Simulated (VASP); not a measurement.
Here is a VASP 6.6.1 calculation.

File INCAR:

```
  PREC = Accurate
  ENCUT = 520
  EDIFF = 1E-7
  ISMEAR = 0
  SIGMA = 0.02
  LREAL = False
  LASPH = True
  NELM = 60
  ALGO = Normal
  ISIF = 2
  LWAVE = False
  LCHARG = False
  GGA = PE
  NBANDS = 19
```

KPOINTS

```
regular mesh
0
Gamma
  10 10 10
```

Contents of POSCAR:

```
CeO2
1.0
    0.0000000000      2.8116813178      2.8116813178
    2.8116813178      0.0000000000      2.8116813178
    2.8116813178      2.8116813178      0.0000000000
Ce O
1 2
Direct
    0.0000000000      0.0000000000      0.0000000000
    0.2500000000      0.2500000000      0.2500000000
    0.7500000000      0.7500000000      0.7500000000
```

Potentials or basis: VASP PAW PBE potentials, release 64 (Ce, O).

Launch:

```console
$ cat potpaw_PBE.64/Ce/POTCAR potpaw_PBE.64/O/POTCAR > POTCAR
$ mpirun -np 1 vasp_std > vasp.out
```

(1) What does it give for the pressure?

(2) What does it give for the band gap on the k mesh?

Results:

(1) -12.4 GPa.

(2) 1.64 eV, indirect (least direct gap 1.70 eV).

Caveat: spin-orbit coupling is left out, which moves the levels of the heavy elements; without U or exact exchange the f levels are misplaced, which can shift volumes.

The PBE single point behind this (3 atoms in its input) needed 54 s on one MPI rank of Intel Xeon 6975P-C (Granite Rapids). The host was shared with other jobs.
